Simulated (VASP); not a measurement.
# GeRh (Pnma) in VASP: single point with r2SCAN

Aim: the single point of GeRh with r2SCAN.

All numbers are computed with VASP 6.6.1; they aren't measurements. Logs are shortened: lines on timing, memory, paths and dates and some standing lists are left out, and cuts for length are marked.

**1. The cell of the first run**

Symmetry: Pnma, No. 62, orthorhombic system. Conventional cell: a = 5.648 Å, b = 3.345 Å, c = 6.402 Å, α = 90.00°, β = 90.00°, γ = 90.00°. Ge (site symmetry m) has 6 Rh at 2.47 to 2.56 Å and 4 Ge at 2.87 to 3.34 Å within 3.4 Å. Within 3.4 Å of Rh (site symmetry m) lie 6 Ge at 2.47 to 2.56 Å and 6 Rh at 2.89 to 3.34 Å.

**2. Single point, r2SCAN**

POSCAR reads:

```
GeRh
1.0
    5.6480707115      0.0000000000      0.0000000000
    0.0000000000      3.3449313107      0.0000000000
    0.0000000000      0.0000000000      6.4022022799
Ge Rh
4 4
Direct
    0.8077880188      0.7500000000      0.5671826789
    0.1922119812      0.2500000000      0.4328173211
    0.6922119812      0.2500000000      0.0671826789
    0.3077880188      0.7500000000      0.9328173211
    0.9955497945      0.7500000000      0.2037089069
    0.0044502055      0.2500000000      0.7962910931
    0.5044502055      0.2500000000      0.7037089069
    0.4955497945      0.7500000000      0.2962910931
```

INCAR.step1 reads:

```
SYSTEM = GeRh
  ALGO = Normal
  EDIFF = 1E-4
  ENCUT = 520
  GGA = PE
  ISMEAR = -1
  LASPH = .True.
  LCHARG = .False.
  LREAL = .False.
  LWAVE = .True.
  NBANDS = 68
  NELM = 100
  PREC = Accurate
  SIGMA = 0.1
```

INCAR.step2 reads:

```
SYSTEM = GeRh
  ALGO = Normal
  EDIFF = 1E-6
  ENCUT = 520
  ISIF = 2
  ISMEAR = -1
  ISTART = 1
  LASPH = .True.
  LCHARG = .True.
  LELF = .True.
  LMIXTAU = .True.
  LREAL = .False.
  LVHAR = .True.
  LWAVE = .False.
  METAGGA = R2SCAN
  NBANDS = 68
  NELM = 100
  PREC = Accurate
  SIGMA = 0.1
```

KPOINTS reads:

```
k-points
0
Gamma
  5 8 5
  0 0 0
```

Potentials or basis: VASP PAW PBE potentials, release 64 (Ge_d, Rh_pv).

Run with:

```console
> cat potpaw_PBE.64/Ge_d/POTCAR potpaw_PBE.64/Rh_pv/POTCAR > POTCAR
> cp INCAR.step1 INCAR
> mpirun -np 1 vasp_std > vasp.out
> cp INCAR.step2 INCAR
> mpirun -np 1 vasp_std > vasp.out
```

OUTCAR:

```text
SYSTEM = GeRh
   EDIFF = 1E-6
   ENCUT = 520
   ISIF = 2
   ISMEAR = -1
   ISTART = 1
   LASPH = .True.
   LREAL = .False.
   METAGGA = R2SCAN
   NELM = 100
   PREC = Accurate

 ion  position               nearest neighbor table
   1  0.808  0.750  0.567-   8 2.47   6 2.49   6 2.49   7 2.55   7 2.55   5 2.56   2 2.87   2 2.87

   2  0.192  0.250  0.433-   7 2.47   5 2.49   5 2.49   8 2.55   8 2.55   6 2.56   1 2.87   1 2.87

   3  0.692  0.250  0.067-   6 2.47   8 2.49   8 2.49   5 2.55   5 2.55   7 2.56   4 2.87   4 2.87

   4  0.308  0.750  0.933-   5 2.47   7 2.49   7 2.49   6 2.55   6 2.55   8 2.56   3 2.87   3 2.87

   5  0.996  0.750  0.204-   4 2.47   2 2.49   2 2.49   3 2.55   3 2.55   1 2.56   8 2.89   8 2.89
                             6 3.10   6 3.10
   6  0.004  0.250  0.796-   3 2.47   1 2.49   1 2.49   4 2.55   4 2.55   2 2.56   7 2.89   7 2.89
                             5 3.10   5 3.10
   7  0.504  0.250  0.704-   2 2.47   4 2.49   4 2.49   1 2.55   1 2.55   3 2.56   6 2.89   6 2.89
                             8 3.10   8 3.10
   8  0.496  0.750  0.296-   1 2.47   3 2.49   3 2.49   2 2.55   2 2.55   4 2.56   5 2.89   5 2.89
                             7 3.10   7 3.10

  LATTYP: Found a simple orthorhombic cell.
 ALAT       =     3.3449313107
 B/A-ratio  =     1.6885460976
 C/A-ratio  =     1.9140011215

  Lattice vectors:

 A1 = (   0.0000000000,  -3.3449313107,   0.0000000000)
 A2 = (   5.6480707115,   0.0000000000,   0.0000000000)
 A3 = (   0.0000000000,   0.0000000000,   6.4022022799)

Analysis of symmetry for initial positions (statically):
=====================================================================
 Subroutine PRICEL returns:
 Original cell was already a primitive cell.

 Routine SETGRP: Setting up the symmetry group for a
 simple orthorhombic supercell.

 Subroutine GETGRP returns: Found  8 space group operations
 (whereof  2 operations were pure point group operations)
 out of a pool of  8 trial point group operations.

The static configuration has the point symmetry S_2 .
 The point group associated with its full space group is D_2h.

Analysis of symmetry for dynamics (positions and initial velocities):
=====================================================================
 Subroutine PRICEL returns:
 Original cell was already a primitive cell.

 Routine SETGRP: Setting up the symmetry group for a
 simple orthorhombic supercell.

 Subroutine GETGRP returns: Found  8 space group operations
 (whereof  2 operations were pure point group operations)
 out of a pool of  8 trial point group operations.

The dynamic configuration has the point symmetry S_2 .
 The point group associated with its full space group is D_2h.

 Subroutine INISYM returns: Found  8 space group operations
 (whereof  2 operations are pure point group operations),
 and found     1 'primitive' translations

----------------------------------------------------------------------------------------

                                     Primitive cell

  volume of cell :     120.9530

  direct lattice vectors                    reciprocal lattice vectors
     5.648070711  0.000000000  0.000000000     0.177051608  0.000000000  0.000000000
     0.000000000  3.344931311  0.000000000     0.000000000  0.298959801  0.000000000
     0.000000000  0.000000000  6.402202280     0.000000000  0.000000000  0.156196252

  length of vectors
     5.648070711  3.344931311  6.402202280     0.177051608  0.298959801  0.156196252

  position of ions in fractional coordinates (direct lattice)
     0.807788019  0.750000000  0.567182679
     0.192211981  0.250000000  0.432817321
     0.692211981  0.250000000  0.067182679
     0.307788019  0.750000000  0.932817321
     0.995549795  0.750000000  0.203708907
     0.004450205  0.250000000  0.796291093
     0.504450205  0.250000000  0.703708907
     0.495549795  0.750000000  0.296291093

  ion indices of the primitive-cell ions
   primitive index   ion index
                 1           1
                 2           2
                 3           3
                 4           4
                 5           5
                 6           6
                 7           7
                 8           8

----------------------------------------------------------------------------------------

 KPOINTS: k-points

Automatic generation of k-mesh.
 Grid dimensions read from file:
 generate k-points for:    5    8    5

 Generating k-lattice:

  Cartesian coordinates                     Fractional coordinates (reciprocal lattice)
     0.035410322  0.000000000  0.000000000     0.200000000  0.000000000  0.000000000
     0.000000000  0.037369975  0.000000000     0.000000000  0.125000000  0.000000000
     0.000000000  0.000000000  0.031239250     0.000000000  0.000000000  0.200000000

  Length of vectors
     0.035410322  0.037369975  0.031239250

  Shift w.r.t. Gamma in fractional coordinates (k-lattice)
     0.000000000  0.000000000  0.000000000

 Subroutine IBZKPT returns following result:
 ===========================================

 Found     45 irreducible k-points:

 Following reciprocal coordinates:
            Coordinates               Weight
  0.000000  0.000000  0.000000      1.000000
  0.200000  0.000000  0.000000      2.000000
  0.400000  0.000000  0.000000      2.000000
  0.000000  0.125000  0.000000      2.000000
  0.200000  0.125000  0.000000      4.000000
  0.400000  0.125000  0.000000      4.000000
[... 16 lines left out ...]
  0.200000  0.250000  0.200000      8.000000
  0.400000  0.250000  0.200000      8.000000
 [... further k-points ...]
   k-points           NKPTS =     45   k-points in BZ     NKDIM =     45   number of bands    NBANDS=     68
   number of dos      NEDOS =    301   number of ions     NIONS =      8
   total plane-waves  NPLWV =  56448
   dimension x,y,z NGX =    42 NGY =   28 NGZ =   48
   dimension x,y,z NGXF=    84 NGYF=   56 NGZF=   96
   ions per type =               4   4
   NGX,Y,Z   is equivalent  to a cutoff of  12.36, 13.92, 12.46 a.u.
   NGXF,Y,Z  is equivalent  to a cutoff of  24.72, 27.83, 24.93 a.u.
 SYSTEM =  GeRh
   PREC   = accura    normal or accurate (medium, high low for compatibility)
   ISTART =      1    job   : 0-new  1-cont  2-samecut
   ICHARG =      0    charge: 1-file 2-atom 10-const
   ISPIN  =      1    spin polarized calculation?
   LNONCOLLINEAR =      F non collinear calculations
   LSORBIT =      F    spin-orbit coupling
   LASPH  =      T    aspherical Exc in radial PAW
   ENCUT  =  520.0 eV  38.22 Ry    6.18 a.u.  10.50  6.22 11.90*2*pi/ulx,y,z
   NELM   =    100;   NELMIN=  2; NELMDL=  0     # of ELM steps
   EDIFF  = 0.1E-05   stopping-criterion for ELM
   LREAL  =      F    real-space projection
   EDIFFG = 0.1E-04   stopping-criterion for IOM
   NSW    =      0    number of steps for IOM
   IBRION =     -1    ionic relax: 0-MD 1-quasi-New 2-CG
   NFREE  =      0    steps in history (QN), initial steepest desc. (CG)
   ISIF   =      2    stress and relaxation
   ISYM   =      2    0-nonsym 1-usesym 2-fastsym
   POTIM  = 0.5000    time-step for ionic-motion
   TEBEG  =    0.0;   TEEND  =   0.0 temperature during run
   PSTRESS=    0.0 pullay stress
   NELECT =     116.0000    total number of electrons
   NUPDOWN=      -1.0000    fix difference up-down
   EMIN   =  10.00;   EMAX   =-10.00  energy-range for DOS
   EFERMI =   0.00;   METHOD = LEGACY
   ISMEAR =    -1;   SIGMA  =   0.10  broadening in eV -4-tet -1-fermi 0-gaus
   EFERMI_NEDOS =   21; number of points for ismear=-14 and -15
   IALGO  =     38    algorithm
   IMIX   =      4    mixing-type and parameters
     AMIX     =   0.40;   BMIX     =  1.00
     AMIX_MAG =   1.60;   BMIX_MAG =  1.00
  volume/ion in A,a.u.               =      15.12       102.03
  Fermi-wavevector in a.u.,A,eV,Ry     =   1.614440  3.050849 35.462451  2.606417
  Thomas-Fermi vector in A             =   2.709348
   LORBIT       =      0    0 simple, 1 ext, 2 COOP (PROOUT), +10 PAW based schemes
   METAGGA = R2SCAN    functional components
   LHFCALC =     F    Hartree Fock is set to
   AEXX    =    0.0000 exact exchange contribution
   IVDW    =     0    specifies the selected vdW correction
   LEPSILON=     F    determine dielectric tensor
   LRPA    =     F    only Hartree local field effects (RPA)
 non-spin polarized calculation
  energy-cutoff  :      520.00
  volume of cell :      120.95
 maximum number of plane-waves:      3278
 NGX is ok and might be reduce to    42
   NGX = 21   NGY = 13   NGZ = 23

 number of electron     116.0000009 magnetization

 Free energy of the ion-electron system (eV)
  ---------------------------------------------------
  ext. energy  EPLUGINS =         0.00000000
  ---------------------------------------------------
  free energy    TOTEN  =      -156.60490849 eV

  energy without entropy =     -156.49918405  energy(sigma->0) =     -156.55204627

 E-fermi :   9.2172     XC(G=0): -13.9838

 val. band max:        9.2159852971   @ k =   0.2000   0.2500   0.0000
 cond. band min:       9.2547534009   @ k =   0.2000   0.3750   0.2000
 fundamental gap:      0.0387681038
 Fermi energy:         9.2172170327

 k-point     1 :       0.0000    0.0000    0.0000
  band No.  band energies     occupation
      1     -38.5879      2.00000
      2     -38.5769      2.00000
      3     -38.4489      2.00000
      4     -38.4409      2.00000
      5     -38.3928      2.00000
      6     -38.3782      2.00000
[... 60 lines left out ...]
     67      15.7497      0.00000
     68      16.3927      0.00000

 k-point     2 :       0.2000    0.0000    0.0000
  band No.  band energies     occupation
      1     -38.5701      2.00000
      2     -38.5588      2.00000
      3     -38.4478      2.00000
      4     -38.4452      2.00000
      5     -38.4091      2.00000
      6     -38.3801      2.00000
[... 1551 lines left out ...]
     67      15.2172      0.00000
     68      15.8768      0.00000

 k-point    24 :       0.4000    0.2500    0.2000
  band No.  band energies     occupation
      1     -38.5192      2.00000
      2     -38.5119      2.00000
      3     -38.4674      2.00000
      4     -38.4560      2.00000
      5     -38.4235      2.00000
      6     -38.4089      2.00000
[... 60 lines left out ...]
     67      14.9528      0.00000
     68      15.8736      0.00000

 [... further k-points ...]

------------------------ aborting loop because EDIFF is reached ----------------------------------------

  FORCE on cell =-STRESS in cart. coord.  units (eV):
  Direction    XX          YY          ZZ          XY          YZ          ZX
  --------------------------------------------------------------------------------------
  -------------------------------------------------------------------------------------
  Total        0.2709683      0.1808240      0.2594930      0.0000000      0.0000000      0.0000000
  in kB        3.5893214      2.3952454      3.4373159      0.0000000      0.0000000      0.0000000
  external PRESSURE =       3.1406276 kB  Pullay stress =       0.0000000 kB

 VOLUME and BASIS-vectors are now :
 -----------------------------------------------------------------------------
  energy-cutoff  :      520.00
  volume of cell :      120.95
      direct lattice vectors                 reciprocal lattice vectors
     5.648070711  0.000000000  0.000000000     0.177051608  0.000000000  0.000000000
     0.000000000  3.344931311  0.000000000     0.000000000  0.298959801  0.000000000
     0.000000000  0.000000000  6.402202280     0.000000000  0.000000000  0.156196252

 POSITION                                       TOTAL-FORCE (eV/Angst)
 -----------------------------------------------------------------------------------
      4.56244      2.50870      3.63122         0.008677     -0.000000     -0.001154
      1.08563      0.83623      2.77098        -0.008677      0.000000      0.001154
      3.90966      0.83623      0.43012        -0.008677     -0.000000     -0.001154
      1.73841      2.50870      5.97209         0.008677      0.000000      0.001154
      5.62294      2.50870      1.30419        -0.007057     -0.000000     -0.008673
      0.02514      0.83623      5.09802         0.007057     -0.000000      0.008673
      2.84917      0.83623      4.50529         0.007057      0.000000     -0.008673
      2.79890      2.50870      1.89692        -0.007057     -0.000000      0.008673
 -----------------------------------------------------------------------------------
    total drift:                               -0.000000      0.000000     -0.000000

  FREE ENERGIE OF THE ION-ELECTRON SYSTEM (eV)
  ---------------------------------------------------
  free  energy   TOTEN  =      -156.6049084920 eV

  energy  without entropy=     -156.4991840496  energy(sigma->0) =     -156.55204627
```

Run time: 20 min. Hardware: 1 thread of Intel Xeon 8259CL, shared host; peak memory 0.42 GiB.

Results:

* Free energy: -156.6049 eV
* Pressure: 0.3 GPa
* Largest force: 0.011 eV/Å
* Band gap on the k mesh: zero (bands 58 and 59 overlap by 0.53 eV)

Forces in eV/Å, atoms in the order of the input:
```
Ge   0.009  0.000 -0.001
Ge  -0.009  0.000  0.001
Ge  -0.009  0.000 -0.001
Ge   0.009  0.000  0.001
Rh  -0.007  0.000 -0.009
Rh   0.007  0.000  0.009
Rh   0.007  0.000 -0.009
Rh  -0.007  0.000  0.009
```

Levels at points of the mesh, in eV from the Fermi level:
```
           k point  band 54  band 55  band 56  band 57  band 58  band 59  band 60  band 61  band 62  band 63
(0.00, 0.00, 0.00)    -1.48    -1.34    -1.17    -1.04    -0.33     0.67     1.22     2.53     2.81     5.09
(0.00, 0.50, 0.00)    -1.35    -0.67    -0.67    -0.47    -0.47     0.04     0.04     1.15     1.15     3.50
```

Caveat: the PAW data sets were made with another functional, which shifts forces and pressure a little.

The gap in the log of VASP goes by the Fermi energy; the results here count the filled bands.